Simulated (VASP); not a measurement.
# NaTiO2 (R-3m) in VASP: a series of runs, part 2 of 2

VASP 6.6.1. The steps go on from the part before.

## 5. Single point, PBEsol

This run uses another cell than the first one, of 10.88 Å³/atom.

Contents of INCAR:

```
PREC = Accurate
ENCUT = 520
EDIFF = 1E-6
ISMEAR = -1
SIGMA = 0.1
LREAL = False
LASPH = True
NELM = 60
ALGO = Normal
ISIF = 2
LWAVE = False
LCHARG = False
GGA = PS
NBANDS = 24
```

Contents of KPOINTS:

```
regular mesh
0
Gamma
  10 10 10
```

Contents of POSCAR:

```
NaTiO2
1.0
    1.5190427300      0.8770200120      5.4436672302
   -1.5190427300      0.8770200120      5.4436672302
    0.0000000000     -1.7540400239      5.4436672302
Na Ti O
1 1 2
Direct
    0.0000000000      0.0000000000      0.0000000000
    0.5000000000      0.5000000000      0.5000000000
    0.7638040000      0.7638040000      0.7638040000
    0.2361960000      0.2361960000      0.2361960000
```

Potentials or basis: VASP PAW PBE potentials, release 64 (Na_pv, Ti_sv, O).

Command:

```console
$ cat potpaw_PBE.64/Na_pv/POTCAR potpaw_PBE.64/Ti_sv/POTCAR potpaw_PBE.64/O/POTCAR > POTCAR
$ mpirun -np 1 vasp_std > vasp.out
```

OUTCAR:

```text
PREC = Accurate
   ENCUT = 520
   EDIFF = 1E-6
   ISMEAR = -1
   LREAL = False
   LASPH = True
   NELM = 60
   ISIF = 2
   GGA = PS

 ion  position               nearest neighbor table
   1  0.000  0.000  0.000-   3 2.36   3 2.36   4 2.36   4 2.36   3 2.36   4 2.36
   2  0.500  0.500  0.500-   4 2.09   4 2.09   3 2.09   3 2.09   4 2.09   3 2.09
   3  0.764  0.764  0.764-   2 2.09   2 2.09   2 2.09   1 2.36   1 2.36   1 2.36
   4  0.236  0.236  0.236-   2 2.09   2 2.09   2 2.09   1 2.36   1 2.36   1 2.36

  LATTYP: Found a trigonal (rhomboedric) cell.
 ALAT       =     5.7192803595
 COS(alpha) =     0.8589128682

  Lattice vectors:

 A1 = (   1.5190427300,   0.8770200120,   5.4436672302)
 A2 = (  -1.5190427300,   0.8770200120,   5.4436672302)
 A3 = (   0.0000000000,  -1.7540400239,   5.4436672302)

Analysis of symmetry for initial positions (statically):
=====================================================================
 Subroutine PRICEL returns:
 Original cell was already a primitive cell.

 Routine SETGRP: Setting up the symmetry group for a
 trigonal (rhombohedral) supercell.

 Subroutine GETGRP returns: Found 12 space group operations
 (whereof 12 operations were pure point group operations)
 out of a pool of 12 trial point group operations.

The static configuration has the point symmetry D_3d.

Analysis of symmetry for dynamics (positions and initial velocities):
=====================================================================
 Subroutine PRICEL returns:
 Original cell was already a primitive cell.

 Routine SETGRP: Setting up the symmetry group for a
 trigonal (rhombohedral) supercell.

 Subroutine GETGRP returns: Found 12 space group operations
 (whereof 12 operations were pure point group operations)
 out of a pool of 12 trial point group operations.

[... 120 lines left out ...]
   EFERMI_NEDOS =   21; number of points for ismear=-14 and -15
   IALGO  =     38    algorithm
   IMIX   =      4    mixing-type and parameters
     AMIX     =   0.40;   BMIX     =  1.00
     AMIX_MAG =   1.60;   BMIX_MAG =  1.00
  volume/ion in A,a.u.               =      10.88        73.41
  Fermi-wavevector in a.u.,A,eV,Ry     =   1.462137  2.763038 29.087127  2.137844
  Thomas-Fermi vector in A             =   2.578386
   LORBIT       =      0    0 simple, 1 ext, 2 COOP (PROOUT), +10 PAW based schemes
   GGA     = PS    functional components
   LHFCALC =     F    Hartree Fock is set to
   AEXX    =    0.0000 exact exchange contribution
   IVDW    =     0    specifies the selected vdW correction
   LEPSILON=     F    determine dielectric tensor
   LRPA    =     F    only Hartree local field effects (RPA)
 non-spin polarized calculation
  energy-cutoff  :      520.00
  volume of cell :       43.51
 maximum number of plane-waves:      1194
 NGX is ok and might be reduce to    48
   NGX = 21   NGY = 21   NGZ = 21

 number of electron      31.0000002 magnetization

 Free energy of the ion-electron system (eV)
  ---------------------------------------------------
  ext. energy  EPLUGINS =         0.00000000
  ---------------------------------------------------
  free energy    TOTEN  =       -30.22578561 eV

  energy without entropy =      -30.14997157  energy(sigma->0) =      -30.18787859

 E-fermi :   7.0140     XC(G=0): -11.2584

 val. band max:        7.0079558976   @ k =   0.3000   0.1000   0.1000
 cond. band min:       7.0190375055   @ k =   0.5000   0.3000   0.2000
 fundamental gap:      0.0110816079
 Fermi energy:         7.0140065084

 k-point     1 :       0.0000    0.0000    0.0000
  band No.  band energies     occupation
      1     -51.1118      2.00000
      2     -27.4626      2.00000
      3     -27.3134      2.00000
      4     -27.3134      2.00000
      5     -17.3033      2.00000
      6     -17.1718      2.00000
[... 637 lines left out ...]
     23      15.4963      0.00000
     24      17.4480      0.00000

 [... further k-points ...]

------------------------ aborting loop because EDIFF is reached ----------------------------------------

  FORCE on cell =-STRESS in cart. coord.  units (eV):
  Direction    XX          YY          ZZ          XY          YZ          ZX
  --------------------------------------------------------------------------------------
  -------------------------------------------------------------------------------------
  Total       -2.4269554     -2.4269569     -0.7162039      0.0000000     -0.0000000      0.0000000
  in kB      -89.3614189    -89.3614766    -26.3709010      0.0000000     -0.0000000      0.0000000
  external PRESSURE =     -68.3645988 kB  Pullay stress =       0.0000000 kB

 VOLUME and BASIS-vectors are now :
 -----------------------------------------------------------------------------
  energy-cutoff  :      520.00
  volume of cell :       43.51
      direct lattice vectors                 reciprocal lattice vectors
     1.519042730  0.877020012  5.443667230     0.329154664  0.190037473  0.061233231
    -1.519042730  0.877020012  5.443667230    -0.329154664  0.190037473  0.061233231
     0.000000000 -1.754040024  5.443667230     0.000000000 -0.380074946  0.061233231

 POSITION                                       TOTAL-FORCE (eV/Angst)
 -----------------------------------------------------------------------------------
      0.00000      0.00000      0.00000         0.000000     -0.000000      0.000000
      0.00000      0.00000      8.16550        -0.000000     -0.000000      0.000000
      0.00000      0.00000     12.47368         0.000000      0.000000      0.258404
      0.00000      0.00000      3.85732         0.000000     -0.000000     -0.258404
 -----------------------------------------------------------------------------------
    total drift:                                0.000000      0.000000      0.000000

  FREE ENERGIE OF THE ION-ELECTRON SYSTEM (eV)
  ---------------------------------------------------
  free  energy   TOTEN  =       -30.2257856109 eV

  energy  without entropy=      -30.1499715692  energy(sigma->0) =      -30.18787859
```

OSZICAR:

```text
N       E                     dE             d eps       ncg     rms          rms(c)
DAV:   1     0.357950345670E+03    0.35795E+03   -0.15626E+04  5712   0.160E+03
DAV:   2     0.244803145398E+01   -0.35550E+03   -0.33044E+03  6040   0.467E+02
DAV:   3    -0.348503719419E+02   -0.37298E+02   -0.36691E+02  8592   0.143E+02
DAV:   4    -0.366002125121E+02   -0.17498E+01   -0.17420E+01  7432   0.261E+01
DAV:   5    -0.366558276906E+02   -0.55615E-01   -0.55612E-01  7376   0.358E+00    0.177E+01
DAV:   6    -0.306447547971E+02    0.60111E+01   -0.22384E+01  6368   0.582E+01    0.715E+00
DAV:   7    -0.303154690305E+02    0.32929E+00   -0.36466E+00  6120   0.200E+01    0.519E+00
DAV:   8    -0.302378295644E+02    0.77639E-01   -0.27949E-01  6456   0.535E+00    0.234E+00
DAV:   9    -0.302490015520E+02   -0.11172E-01   -0.14960E-01  7216   0.399E+00    0.143E+00
DAV:  10    -0.302298994163E+02    0.19102E-01   -0.88446E-02  6512   0.410E+00    0.473E-01
DAV:  11    -0.302258979287E+02    0.40015E-02   -0.79930E-03  6504   0.836E-01    0.963E-02
DAV:  12    -0.302257721549E+02    0.12577E-03   -0.97666E-04  6384   0.282E-01    0.367E-02
DAV:  13    -0.302257891050E+02   -0.16950E-04   -0.13003E-04  7680   0.968E-02    0.171E-02
DAV:  14    -0.302257865581E+02    0.25469E-05   -0.19439E-05  6720   0.560E-02    0.149E-02
DAV:  15    -0.302257856109E+02    0.94722E-06   -0.45242E-06  6320   0.230E-02
   1 F= -.30225786E+02 E0= -.30187879E+02  d E =-.758140E-01
```

stdout:

```text
POSCAR found type information on POSCAR NaTiO
 POSCAR found :  3 types and       4 ions
 scaLAPACK will be used
 -----------------------------------------------------------------------------
|                                                                             |
|                                                                             |
|     You enforced a specific xc type in the INCAR file but a different       |
|     I HOPE YOU KNOW WHAT YOU ARE DOING!                                     |
|                                                                             |
 -----------------------------------------------------------------------------

 LDA part: xc-table for (Slater+PW92), standard interpolation
 POSCAR, INCAR and KPOINTS ok, starting setup
 FFT: planning ... GRIDC
 FFT: planning ... GRID_SOFT
 FFT: planning ... GRID
 WAVECAR not read
 entering main loop
```

It took 3.8 min on 1 thread of Intel Xeon Platinum 8559C (Emerald Rapids), shared host; peak memory 0.37 GiB.

Results:

- Free energy: -30.2258 eV
- Pressure: -6.8 GPa
- Largest force: 0.258 eV/Å
- Band gap on the k mesh: zero (an odd number of electrons rules out a gap without spin polarisation)

Forces in eV/Å, atoms in the order of the input:
```
Na   0.000  0.000  0.000
Ti   0.000  0.000  0.000
O    0.000  0.000  0.258
O    0.000  0.000 -0.258
```

Levels at points of the mesh, in eV from the Fermi level:
```tsv
k point	band 12	band 13	band 14	band 15	band 16	band 17	band 18	band 19
(0.00, 0.00, 0.00)	-5.75	-4.09	-3.66	-3.66	0.17	0.17	0.78	1.82
(0.50, 0.00, 0.00)	-5.72	-5.53	-4.84	-4.45	-0.45	1.40	1.45	2.99
(0.50, 0.50, 0.00)	-5.53	-5.41	-4.60	-4.46	-0.70	1.40	1.47	3.18
(0.50, 0.50, 0.50)	-5.72	-5.34	-3.73	-3.73	0.19	0.19	0.82	2.97
```

Caveat: the cell stands under tension; the PAW data sets were made with another functional, which shifts forces and pressure a little; an odd number of electrons without spin polarisation forces a metal; a magnetic or distorted state may lie lower; semilocal functionals often make such compounds metallic where correlation or magnetic order opens a gap, which also shifts bond lengths.

## 6. The runs side by side

```tsv
cell	gap on the mesh (eV)	pressure (GPa)	largest force (eV/Å)
a = 5.576 Å, angles 30.8°, 4 atoms	none	5.7	0.46
a = 5.625 Å, angles 30.8°, 4 atoms	none	1.0	0.20
a = 5.672 Å, angles 30.8°, 4 atoms	none	-3.2	0.04
a = 5.719 Å, angles 30.8°, 4 atoms	none	-6.8	0.26
```

Alike in all rows: task single point; level PBEsol; potentials or basis VASP PAW PBE potentials, release 64 (Na_pv, Ti_sv, O); no spin polarisation; k mesh 10 × 10 × 10; cutoff (eV) 520; smearing fermi-dirac 0.1 eV.

Caveats: the PAW data sets were made with another functional, which shifts forces and pressure a little; an odd number of electrons without spin polarisation forces a metal; a magnetic or distorted state may lie lower; semilocal functionals often make such compounds metallic where correlation or magnetic order opens a gap, which also shifts bond lengths; the cell stands under tension (at least some runs); the cell stands under pressure (at least some runs).

Total energies depend on the potentials used, so only differences within one code and one set of settings carry meaning.
